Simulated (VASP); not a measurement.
# K2LiAlF6 (Fm-3m) in VASP: further runs, part 2 of 2

VASP 6.6.1.

## (4) Single point, r2SCAN

This run uses another cell than the first one, of 11.69 Å³/atom.

Contents of POSCAR:

```
K2LiAlF6
1.0
    0.0000000000      3.8811950700      3.8811950700
    3.8811950700      0.0000000000      3.8811950700
    3.8811950700      3.8811950700      0.0000000000
K Li Al F
2 1 1 6
Direct
    0.2500000000      0.2500000000      0.2500000000
    0.7500000000      0.7500000000      0.7500000000
    0.5000000000      0.5000000000      0.5000000000
    0.0000000000      0.0000000000      0.0000000000
    0.7660446114      0.2339553886      0.2339553886
    0.2339553886      0.7660446114      0.2339553886
    0.2339553886      0.7660446114      0.7660446114
    0.7660446114      0.2339553886      0.7660446114
    0.2339553886      0.2339553886      0.7660446114
    0.7660446114      0.7660446114      0.2339553886
```

Contents of INCAR.step1:

```
PREC = Accurate
ENCUT = 520
ISMEAR = -1
SIGMA = 0.02
LREAL = F
LASPH = T
NELM = 80
NBANDS = 44
GGA = PE
ALGO = Normal
EDIFF = 1E-4
LWAVE = T
LCHARG = F
```

Contents of INCAR.step2:

```
PREC = Accurate
ENCUT = 520
EDIFF = 1E-6
ISMEAR = -1
SIGMA = 0.02
LREAL = F
LASPH = T
NELM = 80
ALGO = Normal
ISIF = 2
LWAVE = F
LCHARG = F
METAGGA = R2SCAN
LMIXTAU = T
NBANDS = 44
ISTART = 1
```

Contents of KPOINTS:

```
Automatic mesh
0
Gamma
  6 6 6
```

Potentials or basis: VASP PAW PBE potentials, release 64 (K_sv, Li_sv, Al, F).

Command:

```console
> cat potpaw_PBE.64/K_sv/POTCAR potpaw_PBE.64/Li_sv/POTCAR potpaw_PBE.64/Al/POTCAR potpaw_PBE.64/F/POTCAR > POTCAR
> cp INCAR.step1 INCAR
> mpirun -np 1 vasp_std > vasp.out
> cp INCAR.step2 INCAR
> mpirun -np 1 vasp_std > vasp.out
```

OUTCAR:

```text
PREC = Accurate
   ENCUT = 520
   EDIFF = 1E-6
   ISMEAR = -1
   LREAL = F
   LASPH = T
   NELM = 80
   ISIF = 2
   METAGGA = R2SCAN
   ISTART = 1

 ion  position               nearest neighbor table
   1  0.250  0.250  0.250-   5 2.75   6 2.75  10 2.75   6 2.75   7 2.75  10 2.75   7 2.75   8 2.75
                             5 2.75   8 2.75   9 2.75   9 2.75   4 3.36   4 3.36   4 3.36   4 3.36
   2  0.750  0.750  0.750-   7 2.75   8 2.75  10 2.75   5 2.75   6 2.75   5 2.75   8 2.75   9 2.75
                             6 2.75   7 2.75   9 2.75  10 2.75   4 3.36   4 3.36   4 3.36   4 3.36
   3  0.500  0.500  0.500-   5 2.07   6 2.07   7 2.07   8 2.07   9 2.07  10 2.07
[... 968 lines left out ...]
 VOLUME and BASIS-vectors are now :
 -----------------------------------------------------------------------------
  energy-cutoff  :      520.00
  volume of cell :      116.93
      direct lattice vectors                 reciprocal lattice vectors
     0.000000000  3.881195070  3.881195070    -0.128826300  0.128826300  0.128826300
     3.881195070  0.000000000  3.881195070     0.128826300 -0.128826300  0.128826300
     3.881195070  3.881195070  0.000000000     0.128826300  0.128826300 -0.128826300

 POSITION                                       TOTAL-FORCE (eV/Angst)
 -----------------------------------------------------------------------------------
      1.94060      1.94060      1.94060        -0.000000     -0.000000      0.000000
      5.82179      5.82179      5.82179         0.000000     -0.000000      0.000000
      3.88120      3.88120      3.88120        -0.000000     -0.000000      0.000000
      0.00000      0.00000      0.00000        -0.000000     -0.000000      0.000000
      1.81605      3.88120      3.88120         0.033449     -0.000000      0.000000
      3.88120      1.81605      3.88120        -0.000000      0.033449      0.000000
      5.94634      3.88120      3.88120        -0.033449     -0.000000      0.000000
      3.88120      5.94634      3.88120        -0.000000     -0.033449      0.000000
      3.88120      3.88120      1.81605        -0.000000     -0.000000      0.033449
      3.88120      3.88120      5.94634        -0.000000     -0.000000     -0.033449
 -----------------------------------------------------------------------------------
    total drift:                               -0.000000     -0.000000      0.000000

  FREE ENERGIE OF THE ION-ELECTRON SYSTEM (eV)
  ---------------------------------------------------
  free  energy   TOTEN  =       -74.7437922477 eV

  energy  without entropy=      -74.7437922477  energy(sigma->0) =      -74.74379225
```

OUTCAR.step1:

```text
PREC = Accurate
   ENCUT = 520
   ISMEAR = -1
   LREAL = F
   LASPH = T
[... 995 lines left out ...]
      5.94634      3.88120      3.88120        -0.269579     -0.000000      0.000000
      3.88120      5.94634      3.88120        -0.000000     -0.269579      0.000000
      3.88120      3.88120      1.81605        -0.000000     -0.000000      0.269579
      3.88120      3.88120      5.94634        -0.000000     -0.000000     -0.269579
 -----------------------------------------------------------------------------------
    total drift:                               -0.000000     -0.000000      0.000000

  FREE ENERGIE OF THE ION-ELECTRON SYSTEM (eV)
  ---------------------------------------------------
  free  energy   TOTEN  =       -50.5080951073 eV

  energy  without entropy=      -50.5080951073  energy(sigma->0) =      -50.50809511
```

OSZICAR.step1:

```text
N       E                     dE             d eps       ncg     rms          rms(c)
DAV:   1     0.552949253902E+03    0.55295E+03   -0.35612E+04  1408   0.150E+03
DAV:   2    -0.176852465001E+02   -0.57063E+03   -0.55362E+03  1688   0.414E+02
DAV:   3    -0.521900571525E+02   -0.34505E+02   -0.34363E+02  1940   0.970E+01
DAV:   4    -0.544665645628E+02   -0.22765E+01   -0.22705E+01  2368   0.164E+01
DAV:   5    -0.545453509615E+02   -0.78786E-01   -0.78779E-01  1856   0.246E+00    0.126E+01
DAV:   6    -0.505075976449E+02    0.40378E+01   -0.14870E+01  1636   0.211E+01    0.596E+00
DAV:   7    -0.505118386234E+02   -0.42410E-02   -0.81086E-01  1968   0.386E+00    0.366E+00
DAV:   8    -0.505112576495E+02    0.58097E-03   -0.18737E-01  1700   0.270E+00    0.608E-01
DAV:   9    -0.505075450647E+02    0.37126E-02   -0.61641E-02  1816   0.126E+00    0.227E-01
DAV:  10    -0.505080874035E+02   -0.54234E-03   -0.76395E-03  1952   0.447E-01    0.143E-01
DAV:  11    -0.505080951073E+02   -0.77038E-05   -0.15375E-04  1528   0.627E-02
   1 F= -.50508095E+02 E0= -.50508095E+02  d E =-.383086E-13
```

Run time: 3.1 min. Hardware: 1 thread of Intel Xeon 6975P-C (Granite Rapids), shared host; peak memory 0.33 GiB.

What came out:

| Property | Result |
| --- | --- |
| Free energy | -74.7438 eV |
| Largest force | 0.033 eV/Å |
| Band gap on the k mesh | 9.07 eV |

Forces on the atoms (eV/Å):
```
K    0.000  0.000  0.000
K    0.000  0.000  0.000
Li   0.000  0.000  0.000
Al   0.000  0.000  0.000
F    0.033  0.000  0.000
F    0.000  0.033  0.000
F   -0.033  0.000  0.000
F    0.000 -0.033  0.000
F    0.000  0.000  0.033
F    0.000  0.000 -0.033
```

Caveat: the cutoff is under 1.25 times the usual one of these potentials, so pressure, stress and relaxed cells hold a basis-set (Pulay) error; the PAW data sets were made with another functional, which shifts forces and pressure a little. r2SCAN opens gaps a little over a GGA but as a rule still falls short of measured ones.

## (5) Single point, r2SCAN

This run uses another cell than the first one, of 11.93 Å³/atom.

Contents of POSCAR:

```
K2LiAlF6
1.0
    0.0000000000      3.9074201529      3.9074201529
    3.9074201529      0.0000000000      3.9074201529
    3.9074201529      3.9074201529      0.0000000000
K Li Al F
2 1 1 6
Direct
    0.2500000000      0.2500000000      0.2500000000
    0.7500000000      0.7500000000      0.7500000000
    0.5000000000      0.5000000000      0.5000000000
    0.0000000000      0.0000000000      0.0000000000
    0.7671308558      0.2328691442      0.2328691442
    0.2328691442      0.7671308558      0.2328691442
    0.2328691442      0.7671308558      0.7671308558
    0.7671308558      0.2328691442      0.7671308558
    0.2328691442      0.2328691442      0.7671308558
    0.7671308558      0.7671308558      0.2328691442
```

Contents of INCAR.step1:

```
SYSTEM = K2LiAlF6
PREC = Accurate
ENCUT = 520
ISMEAR = -1
SIGMA = 0.02
LREAL = .FALSE.
LASPH = .TRUE.
NELM = 60
NBANDS = 44
GGA = PE
ALGO = Normal
EDIFF = 1E-4
LWAVE = .TRUE.
LCHARG = .FALSE.
```

Contents of INCAR.step2:

```
SYSTEM = K2LiAlF6
PREC = Accurate
ENCUT = 520
EDIFF = 1E-6
ISMEAR = -1
SIGMA = 0.02
LREAL = .FALSE.
LASPH = .TRUE.
NELM = 60
ALGO = Normal
ISIF = 2
LWAVE = .FALSE.
LCHARG = .FALSE.
METAGGA = R2SCAN
LMIXTAU = .TRUE.
NBANDS = 44
ISTART = 1
```

Contents of KPOINTS:

```
regular mesh
0
G
  6 6 6
  0 0 0
```

Command:

```console
> cat potpaw_PBE.64/K_sv/POTCAR potpaw_PBE.64/Li_sv/POTCAR potpaw_PBE.64/Al/POTCAR potpaw_PBE.64/F/POTCAR > POTCAR
> cp INCAR.step1 INCAR
> mpirun -np 1 vasp_std > vasp.out
> cp INCAR.step2 INCAR
> mpirun -np 1 vasp_std > vasp.out
```

It took 3.1 min on 1 thread of Intel Xeon 6975P-C (Granite Rapids), shared host; peak memory 0.33 GiB.

Results (log left out):

* Free energy: -74.7520 eV
* Largest force: 0.038 eV/Å
* Band gap on the k mesh: 8.91 eV

Forces in eV/Å, atoms in the order of the input:
```
K    0.000  0.000  0.000
K    0.000  0.000  0.000
Li   0.000  0.000  0.000
Al   0.000  0.000  0.000
F    0.038  0.000  0.000
F    0.000  0.038  0.000
F   -0.038  0.000  0.000
F    0.000 -0.038  0.000
F    0.000  0.000  0.038
F    0.000  0.000 -0.038
```

Levels at points of the mesh, in eV from the valence-band top:
```
           k point  band 29  band 30  band 31  band 32  band 33  band 34  band 35  band 36  band 37  band 38
(0.00, 0.00, 0.00)    -0.42    -0.42     0.00     0.00     0.00     8.91    11.10    11.10    11.54    11.54
(0.50, 0.00, 0.00)    -0.49    -0.49    -0.27    -0.27    -0.21    10.88    11.42    12.39    12.39    12.74
(0.50, 0.50, 0.00)    -0.65    -0.65    -0.59    -0.59    -0.02    11.45    12.17    12.18    12.41    12.86
```

Caveat: the cutoff is under 1.25 times the usual one of these potentials, so pressure, stress and relaxed cells hold a basis-set (Pulay) error; the PAW data sets were made with another functional, which shifts forces and pressure a little.

## (6) Single point, r2SCAN

This run uses another cell than the first one, of 11.93 Å³/atom.

Contents of POSCAR:

```
K2LiAlF6
1.0
    0.0000000000      3.9074201500      3.9074201500
    3.9074201500      0.0000000000      3.9074201500
    3.9074201500      3.9074201500      0.0000000000
K Li Al F
2 1 1 6
Direct
    0.2500000000      0.2500000000      0.2500000000
    0.7500000000      0.7500000000      0.7500000000
    0.5000000000      0.5000000000      0.5000000000
    0.0000000000      0.0000000000      0.0000000000
    0.7671308600      0.2328691400      0.2328691400
    0.2328691400      0.7671308600      0.2328691400
    0.2328691400      0.7671308600      0.7671308600
    0.7671308600      0.2328691400      0.7671308600
    0.2328691400      0.2328691400      0.7671308600
    0.7671308600      0.7671308600      0.2328691400
```

Contents of INCAR.step1:

```
PREC = Accurate
ENCUT = 520
ISMEAR = -1
SIGMA = 0.02
LREAL = F
LASPH = T
NELM = 60
NBANDS = 44
GGA = PE
ALGO = Normal
EDIFF = 1E-4
LWAVE = T
LCHARG = F
```

Contents of INCAR.step2:

```
PREC = Accurate
ENCUT = 520
EDIFF = 1E-6
ISMEAR = -1
SIGMA = 0.02
LREAL = F
LASPH = T
NELM = 60
ALGO = Normal
ISIF = 2
LWAVE = F
LCHARG = F
METAGGA = R2SCAN
LMIXTAU = T
NBANDS = 44
ISTART = 1
```

Contents of KPOINTS:

```
Automatic mesh
0
Gamma
  6 6 6
```

Potentials or basis: VASP PAW PBE potentials, release 64 (K_sv, Li_sv, Al, F).

Command:

```console
> cat potpaw_PBE.64/K_sv/POTCAR potpaw_PBE.64/Li_sv/POTCAR potpaw_PBE.64/Al/POTCAR potpaw_PBE.64/F/POTCAR > POTCAR
> cp INCAR.step1 INCAR
> mpirun -np 1 vasp_std > vasp.out
> cp INCAR.step2 INCAR
> mpirun -np 1 vasp_std > vasp.out
```

Run time: 3 min. Hardware: 1 thread of Intel Xeon 6975P-C (Granite Rapids), shared host; peak memory 0.32 GiB.

It converged, with:

```yaml
Free_energy: -74.7520 eV
Largest_force: 0.038 eV/Å
Band_gap_on_the_k_mesh: 8.91 eV
```

Forces on the atoms (eV/Å):
```
K    0.000  0.000  0.000
K    0.000  0.000  0.000
Li   0.000  0.000  0.000
Al   0.000  0.000  0.000
F    0.038  0.000  0.000
F    0.000  0.038  0.000
F   -0.038  0.000  0.000
F    0.000 -0.038  0.000
F    0.000  0.000  0.038
F    0.000  0.000 -0.038
```

Levels at points of the mesh, in eV from the valence-band top:
```tsv
k point	band 30	band 31	band 32	band 33	band 34	band 35	band 36	band 37
(0.00, 0.00, 0.00)	-0.42	0.00	0.00	0.00	8.91	11.10	11.10	11.54
(0.50, 0.00, 0.00)	-0.49	-0.27	-0.27	-0.21	10.88	11.42	12.39	12.39
(0.50, 0.50, 0.00)	-0.65	-0.59	-0.59	-0.02	11.45	12.17	12.18	12.41
```

Caveat: the cutoff is under 1.25 times the usual one of these potentials, so pressure, stress and relaxed cells hold a basis-set (Pulay) error; the PAW data sets were made with another functional, which shifts forces and pressure a little.

## (7) Summary

```csv
cell,gap on the mesh (eV),largest force (eV/Å)
"a = 5.413 Å, angles 60.0°, 10 atoms, atomic positions A",9.42,0.04
"a = 5.451 Å, angles 60.0°, 10 atoms, atomic positions B",9.24,0.04
"a = 5.489 Å, angles 60.0°, 10 atoms, atomic positions C",9.07,0.03
"a = 5.526 Å, angles 60.0°, 10 atoms, atomic positions D",8.91,0.04
```

Alike in all rows: task single point; level r2SCAN; potentials or basis VASP PAW PBE potentials, release 64 (K_sv, Li_sv, Al, F); no spin polarisation; k mesh 6 × 6 × 6; cutoff (eV) 520; smearing fermi-dirac 0.02 eV.

Caveats: the cutoff is under 1.25 times the usual one of these potentials, so pressure, stress and relaxed cells hold a basis-set (Pulay) error; the PAW data sets were made with another functional, which shifts forces and pressure a little.

Absolute energies hang on the potentials; compare differences alone.
